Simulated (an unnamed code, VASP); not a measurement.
# Al2O3: VASP beside the unnamed code

Aim: how closely do two programs agree when they are given the same cell, functional and k mesh? The cell is taken from a series of runs on this material, whose earlier steps may have relaxed, scaled, displaced or heated it; both programs get it as it stands.

Calculated with the unnamed code; plane waves, with VASP 6.6.1 beside it; HSE06.

In doubt: the hybrid run may have settled on a false gap or state, so the values of those runs are not to be relied on.

## Step 1: The starting structure

The cell holds 120 atoms: 48 Al and 72 O. Its edges and angles: a = 9.617 Å, b = 9.617 Å, c = 13.125 Å, α = 90.0°, β = 90.0°, γ = 120.0°. It derives from Al2O3 (Al2O3 (R-3c)). Nearest the centre at fractional (0.833, 0.590, 0.583): O120 at 1.27 Å, O107 at 1.27 Å, Al45 at 1.53 Å, Al48 at 1.53 Å, O117 at 2.21 Å, Al29 at 2.33 Å, Al13 at 2.33 Å, O92 at 2.38 Å. The cell carries charge +1.

## Step 2: unnamed code: single point, HSE06

The unnamed code runs on its default PAW (the set named soft_2) files.

With cell and atoms fixed, the geometry can't cause a difference; cores, projectors, grids and the points listed under the comparison can.

Contents of input.yaml:

```yaml
crystal:
  lattice:
    - [9.61712014, 0.0, 0.0]
    - [-4.80856007, 8.32867035, 0.0]
    - [0.0, 0.0, 13.12487176]
  atoms:
    - { symbol: Al, position: [0.0, 0.0, 0.647995] }
    - { symbol: Al, position: [0.166667, 0.333333, 0.314662] }
[... 10 atom lines left out ...]
    - { symbol: O, position: [0.013757, 0.333333, 0.416667] }
    - { symbol: O, position: [0.180423, 0.166667, 0.083333] }
[... 1 atom line left out ...]
    - { symbol: O, position: [0.013757, 0.180423, 0.916667] }
    - { symbol: O, position: [0.180423, 0.013757, 0.583333] }
[... 2 atom lines left out ...]
    - { symbol: O, position: [0.319577, 0.486243, 0.416667] }
[... 1 atom line left out ...]
    - { symbol: O, position: [0.0, 0.34709, 0.75] }
[... 3 atom lines left out ...]
    - { symbol: O, position: [0.166667, 0.486243, 0.916667] }
[... 2 atom lines left out ...]
    - { symbol: O, position: [0.319577, 0.333333, 0.916667] }
[... 2 atom lines left out ...]
    - { symbol: Al, position: [0.166667, 0.833333, 0.314662] }
    - { symbol: Al, position: [0.333333, 0.666667, 0.981329] }
[... 2 atom lines left out ...]
    - { symbol: Al, position: [0.333333, 0.666667, 0.185338] }
    - { symbol: Al, position: [0.0, 0.5, 0.147995] }
[... 2 atom lines left out ...]
    - { symbol: Al, position: [0.0, 0.5, 0.352005] }
    - { symbol: Al, position: [0.166667, 0.833333, 0.018671] }
[... 2 atom lines left out ...]
    - { symbol: O, position: [0.180423, 0.666667, 0.083333] }
    - { symbol: O, position: [0.34709, 0.5, 0.75] }
    - { symbol: O, position: [0.013757, 0.680423, 0.916667] }
[... 1 atom line left out ...]
    - { symbol: O, position: [0.34709, 0.84709, 0.25] }
    - { symbol: O, position: [0.15291, 0.65291, 0.75] }
[... 3 atom lines left out ...]
    - { symbol: O, position: [0.166667, 0.680423, 0.416667] }
[... 4 atom lines left out ...]
    - { symbol: O, position: [0.15291, 0.5, 0.25] }
[... 4 atom lines left out ...]
    - { symbol: Al, position: [0.833333, 0.166667, 0.981329] }
[... 2 atom lines left out ...]
    - { symbol: Al, position: [0.833333, 0.166667, 0.185338] }
    - { symbol: Al, position: [0.5, 0.0, 0.147995] }
[... 3 atom lines left out ...]
    - { symbol: Al, position: [0.666667, 0.333333, 0.018671] }
[... 1 atom line left out ...]
    - { symbol: O, position: [0.513757, 0.333333, 0.416667] }
[... 2 atom lines left out ...]
    - { symbol: O, position: [0.513757, 0.180423, 0.916667] }
    - { symbol: O, position: [0.680423, 0.013757, 0.583333] }
[... 3 atom lines left out ...]
    - { symbol: O, position: [0.986243, 0.319577, 0.083333] }
[... 2 atom lines left out ...]
    - { symbol: O, position: [0.833333, 0.013757, 0.083333] }
    - { symbol: O, position: [0.5, 0.15291, 0.25] }
[... 1 atom line left out ...]
    - { symbol: O, position: [0.833333, 0.319577, 0.583333] }
[... 3 atom lines left out ...]
    - { symbol: Al, position: [0.5, 0.5, 0.647995] }
    - { symbol: Al, position: [0.666667, 0.833333, 0.314662] }
[... 1 atom line left out ...]
    - { symbol: Al, position: [0.5, 0.5, 0.852005] }
    - { symbol: Al, position: [0.666667, 0.833333, 0.518671] }
[... 3 atom lines left out ...]
    - { symbol: Al, position: [0.833333, 0.666667, 0.481329] }
[... 5 atom lines left out ...]
    - { symbol: O, position: [0.84709, 0.5, 0.75] }
[... 1 atom line left out ...]
    - { symbol: O, position: [0.680423, 0.513757, 0.583333] }
[... 1 atom line left out ...]
    - { symbol: O, position: [0.65291, 0.65291, 0.75] }
    - { symbol: O, position: [0.819577, 0.986243, 0.416667] }
[... 2 atom lines left out ...]
    - { symbol: O, position: [0.666667, 0.680423, 0.416667] }
[... 3 atom lines left out ...]
    - { symbol: O, position: [0.833333, 0.819577, 0.583333] }
[... 2 atom lines left out ...]
    - { symbol: O, position: [0.986243, 0.666667, 0.583333] }
  host:
    repeats: [2, 2, 1]
    atoms:
      - { symbol: Al, position: [0.0, 0.0, 0.647875] }
      - { symbol: Al, position: [0.333333, 0.666667, 0.314542] }
      # ... 28 more atoms of the perfect host
total_charge: 1
basis:
  ecutwfc: 420
  xc_grid: 2
hamiltonian:
  xc: hse06
kpoints:
  mp_grid: { grid: [1, 1, 1] }
magnetization:
  spin_polarized: true
  initial_magnetization: 1
  spin_locking: { lock_magnetization: hard }
scf:
  occupations: { method: fermi_dirac, width: 0.01 }
  max_iter: 80
  lower_state_search: "off"
output:
  forces: true
  charged_corrections:
    epsilon: [3.32, 3.32, 3.29]
    static_epsilon: [10.26, 10.26, 12.61]
    defect_position: [0.833333, 0.590125, 0.583333]
  eigenvalues: true
  eigenstates: { localisation: true }
  efg: {}
checkpoint:
  write: "../qp1_M1_ideal.hyb.run"
  compress: false
  write_wavefunctions: true
  write_every: 100000
```

Command:

```bash
dft run input.yaml --threads 32 --pin off --max-ram 84787MiB --backend cuda --events-out ev --progress --plain --runs-dir out --max-vram 78GiB
```

Numbers of over 12 decimals in the logs are rounded to 6 here.

Output:

```text
Warning: the atoms were moved onto the symmetric positions of the space group found under crystal.symmetry.tolerance 1.0e-5 (fractional; no operation is sought that the atoms, as they stand in a round, miss by more than twice it, and no atom is moved by as much as it), and the run uses the moved positions. Before a round's move an operation carried an atom to 1.41e-5 Å from where it should land, the largest such dist
exact exchange: scf.exx.singularity resolves to wigner_seitz, which cuts the screened interaction at the faces of the exchange supercell's Wigner-Seitz cell, so that each pair interacts once, at the shortest of its separations (the periodic images that this leaves out come, for a point-like exchange hole, to about 0.011 eV on a filled level). The cut falls within the interaction's reach, and what an exchange supercel
Engine: dft, aarch64-unknown-linux-gnu
Pseudopotentials: kind: paw
Pseudopotential: Al, paw, valence charge 3, recommended cutoff 420 eV (normal), Al.paw
Pseudopotential: O, paw, valence charge 6, recommended cutoff 420 eV (normal), O.paw
Functional definition: HSE06
  parameter a = 0.25
  parameter omega = 0.11/bohr
  exchange = pbe_x - a*pbe_x_sr(omega) + a*exact_x_sr(omega)
  correlation = pbe_c
[...]
Crystal: 120 atoms, lattice volume = 1051.274 Å³
Basis set: ecut = 420 eV, 20497 PW (Γ), exchange–correlation on 144×144×180 points (8 copies of the dense FFT grid, shifted against one another)
Bands: 408, of which v1, the nominal top of the filled ones, is band 288 counted from 1 (287 counted from 0)
Symmetry: 144 space group operations
Space group: R-3c (ITA 167), of the structure as read, at distance tolerance 1.0e-4 Å
Magnetic group: BNS 167.103 (UNI 1333), of the structure as read, at distance tolerance 1.0e-4 Å
k-points: 1
Non-local potential: Al, projectors of the file, l = 0: 2, l = 1: 2, l = 2: 1
Non-local potential: O, projectors of the file, l = 0: 2, l = 1: 2, l = 2: 1
PAW form: soft (Blöchl's): semilocal exchange-correlation on the pseudo side does not see the compensation charge
PAW frozen core: Al, regenerated for the run's functional, and the local potential with it (the file was generated under x = pbe(κ = 0.804, μ = 0.219515), c = pbe(β = 0.066725))
PAW frozen core: O, regenerated for the run's functional, and the local potential with it (the file was generated under x = pbe(κ = 0.804, μ = 0.219515), c = pbe(β = 0.066725))
PAW one-centre angular grid: Al, 110 points (default); XC on 64 Gauss nodes
PAW one-centre angular grid: O, 110 points (default); XC on 96 Gauss nodes
Initial density: superposition of atomic densities (chi_scale 0.1, normalization cell, long waves kept (reshape's long-wave potential 0.00 eV rms))
Starting moments: Σ|m| = 1 μB on 120 of 120 sites
Initial wavefunctions: pseudopotential atomic-orbital guess
[...]
Functional: x = pbe(κ = 0.804, μ = 0.219515), c = pbe(β = 0.066725), warm-up for x = pbe(κ = 0.804, μ = 0.219515) + 0.25 (exact − pbe) at short range (hse, ω = 0.207870 Å⁻¹), c = pbe(β = 0.066725); HSE06 as pw.x's `hse` composes it (authors' and Libxc's form: `xc: wpbeh`)
iter 1 solved again at ethr=2.88e-2 eV; its pass at ethr=1.00e-1 eV (dr2=1.66e2 eV) is discarded
SCF iter   1: F=—  HF=-66888.709796 eV  |Δ(HF+E_count)|=         —  Δρ=6.42e-2 (↑6.42e-2 ↓6.32e-2)  dr2=1.65e2  dr2_m=7.21e-3  M=1.000 μB ∫|m|=1.002 μB  Hψ=4476
preconditioner: auto → none  [insulator: Δε(μ)=0.031 eV  Ē_g=18.183 eV  σ=0.010 eV  W_gap=0.64  n_scr=286 (ndim 8)  ℏωp=27.5 eV  f_vac=0.000  D(μ)=39.67/eV (n_scr^D=298)]
SCF iter   2: F=—  HF=-66843.081241 eV  |Δ(HF+E_count)|=    4.56e1  Δρ=2.23e-2 (↑2.23e-2 ↓2.19e-2)  dr2=1.70e1  dr2_m=2.42e-3  M=1.000 μB ∫|m|=1.011 μB  Hψ=1886
preconditioner: auto → Kerker (q_TF=auto, 2.467 Å⁻¹)  [metal: Δε(μ)=0.020 eV  Ē_g=17.379 eV  σ=0.010 eV  W_gap=0.44  n_scr=286 (ndim 8)  ℏωp=27.5 eV  f_vac=0.000  D(μ)=53.96/eV (n_scr^D=492)]
spin=Collinear: Kerker preconditioning applied to the charge; magnetization (m = ρ↑ − ρ↓) channel mixes plain (no charge-response kernel on spin).
[...]
SCF 1 converged in 11 iterations: F = -66842.292589 eV  dr2 = 8.19e-10
[...]
SCF 2 converged in 8 iterations: F = -66856.600429 eV  dr2 = 4.52e-9
[...]
hybrid outer 1: dexx = +1.763e-1 eV, tail = 1.76e-1 eV
[...]
SCF 3 converged in 9 iterations: F = -66856.792683 eV  dr2 = 3.43e-12
[...]
hybrid outer 2: dexx = +1.772e-3 eV, tail = 1.26e-6 eV, Δε = 4.92e-2 eV (about 3.27e-4 eV left of the loop's levels), ΔF = 5.66e-3 eV/Å (tail 5.07e-4)
[...]
SCF iter   4: F=-66856.792651 eV  HF=-66856.792651 eV  |Δ(HF+E_count)|=  8.88e-10  Δρ=2.08e-7 (↑1.43e-7 ↓2.08e-7)  dr2=3.80e-10  dr2_m=8.02e-11  M=1.000 μB ∫|m|=1.237 μB sched 1.00e-12)  Hψ=1391
SCF 4 converged in 4 iterations: F = -66856.792651 eV  dr2 = 3.80e-10
[...]
hybrid outer 3: dexx = +2.576e-8 eV, tail = 1.21e-9 eV, Δε = 1.20e-4 eV (about 3.90e-6 eV left of the loop's levels), ΔF = 8.47e-5 eV/Å (tail 1.35e-5)
WARN: the filled states extend beyond the cell (their overlap across the Brillouin zone is 0.000, against 0 in a metal and nearly 1 for localised states). With one k-point a hybrid's gap, moments and forces can then be wrong. Use a denser k-mesh, or a larger cell for a defect
this state was not tested for a lower state beside it, because the functional holds exact exchange (a hybrid, or Hartree-Fock), whose exchange loop this test does not read (fock_operator); the stability check (scf.self_checks: high) cannot read this state: a pseudopotential is PAW: the check reads norm-conserving sets alone
hybrid SCF converged: 3 outer / 21 inner (+11 warm-up), last move |dexx| = 2.58e-8 eV, tail = 1.21e-9 eV
Magnetization: 1.0000 μB (288.0000 up, 287.0000 down)
Absolute magnetization: 1.2393 μB (∫|ρ↑−ρ↓|, with the PAW one-centre terms)
Spin contamination: 0.0007 ħ² per cell (⟨S²⟩ above its minimum at these occupations)
Per-site moments (μB) at R_I (Å): [(-0.00025393, 0.773804), (-0.00025393, 0.773804), (-0.00025393, 0.773804), (-0.00025393, 0.773804), (-0.00025393, 0.773804), (-0.00025393, 0.773804), (-0.00025393, 0.773804), (-0.00025393, 0.773804), (-0.00025393033
Free energy (F): -66856.792651 eV
Frozen-core exchange: fock
Harris-Foulkes:  -66856.792651 eV  (|F-HF|=1.46e-10)
Internal energy: -66856.792650 eV  (E = F + TS)
E sigma→0 (E₀):  -66856.792650 eV
Entropy (-TS):   -0.000000 eV (-0.000 meV/atom)
Fermi energy:    6.178109 (↑ 9.909080, ↓ 6.177023) eV
--- Per-component energies (eV) ---
  E_band       = -408.476337
  E_kinetic    = 14191.900465
  E_local      = -24106.786648  (includes V_loc(G=0)·N_el)
  E_nonlocal   = 3779.142793
  E_hartree    = 8958.247740
  E_xc         = -5910.775963
  E_vxc        = -6657.873059  (∫ρ·V_xc dr)
  E_exx        = -1625.081817  (= α·E_x^exact, valence–valence)
  E_paw        = -33663.847259  (= ΣΔE_a)
  E_vpaw       = -2281.369455  (= ΣTr[D̂ρ^β])
  E_aug_tail   = 0.179773  (compensation charges beyond the density's cutoff)
  E_ewald      = -28475.699576
  E_core_change = -4.072218  (= ΣΔE_core)
  E_smearing   = -0.000000  (= −TS)
  E_closure    = 0.000060  (closes the sum)
  E_deformation_potential = 18.160072  (in the stress; not in F)
  Σ components = -66856.792651   (vs F -66856.792651, Δ=0.00e0)
--- Forces (eV/Å), atoms counted from 1 ---
  atom   1  Al     0.00000000     0.00000000    -0.01528362
  atom   2  Al     0.00000000     0.00000000    -0.01528362
  atom   3  Al     0.00000000     0.00000000    -0.01528362
  atom   4  Al     0.00000000    -0.00000000     0.01528362
  atom   5  Al     0.00000000    -0.00000000     0.01528362
  atom   6  Al     0.00000000     0.00000000     0.01528362
  [... 114 more lines of this table ...]
  max |Σ_I F_I| component: 3.12e-16 eV/Å
--- PAW observables at the nuclei: V_zz in 10²¹ V/m², potentials from the cell's mean, atoms counted from 1 ---
  atom   1  Al V_zz =    +0.623202   η = 0.0000   by run symmetry: allowed
            electrostatic potential = -1230.410746 V   contact ρ = 10066.093455 e/Å³   contact ρ_s (e/Å³): all electrons -0.017448, valence -0.017664
  atom   2  Al V_zz =    +0.623202   η = 0.0000   by run symmetry: allowed
            electrostatic potential = -1230.410746 V   contact ρ = 10066.093455 e/Å³   contact ρ_s (e/Å³): all electrons -0.017448, valence -0.017664
  atom   3  Al V_zz =    +0.623202   η = 0.0000   by run symmetry: allowed
            electrostatic potential = -1230.410746 V   contact ρ = 10066.093455 e/Å³   contact ρ_s (e/Å³): all electrons -0.017448, valence -0.017664
  [... 234 more lines of this table ...]
--- Charged-cell corrections in eV (Makov–Payne, q = +1.000 e, ε = [3.320, 3.320, 3.290] of the electrons, [10.260, 10.260, 12.610] with the ions) ---
  F (periodic)     = -66856.792651  (uncorrected; the corrections below are reported, never added to it)
  E_corr1          = +0.578785  (monopole, q²α_M/2ε̄L, of the cell on which ε is isotropic)
  F Makov-Payne    = n/a  (the rows are of the electrons' constant alone; dft place-levels tells what screens the charge)
  no potential alignment in this run, which stands beside a crystal: run the host's input off dft write-host-input, and read the two finished runs by dft place-levels (neither reads a slab, a wire or a sheet, whose cell leaves a vacuum)
--- Band table (eV) ---
  k-point 0 ↑: bands = ["-14.5624", "-14.0910", "-14.0910", "-13.5212", "-13.5212", "-13.5212", "-13.5212", "-13.5212", "-13.5212", "-13.4021", "-13.4021", "-13.4021", "-13.1531", "-13.1531", "-13.153
  k-point 0 ↓: bands = ["-14.5364", "-14.0625", "-14.0625", "-13.4923", "-13.4923", "-13.4923", "-13.4923", "-13.4923", "-13.4923", "-13.3720", "-13.3720", "-13.3720", "-13.1227", "-13.1227", "-13.122
```

Wall time 13 s (1 × NVIDIA GB200 (shared by up to 2 runs) with 32 threads of Arm Neoverse V2, shared host); peak memory 2.4 GiB.

(Continued in part 2 of 2.)

[Lines on the potential files, build, host, timing and source positions are cut from VASP's logs without a mark.]

[Logs are printed without paths, hosts, clocks, repeated set-up lines and the standing remarks that a program may print on its own settings, such as how far it seeks lower states.]

[Hosts, paths, dates, database ids (printed as entryN), source tags and the programs' standing remarks are cut or masked in the printed files.]

[VASP runs that did not converge can be left out without a line of their own.]
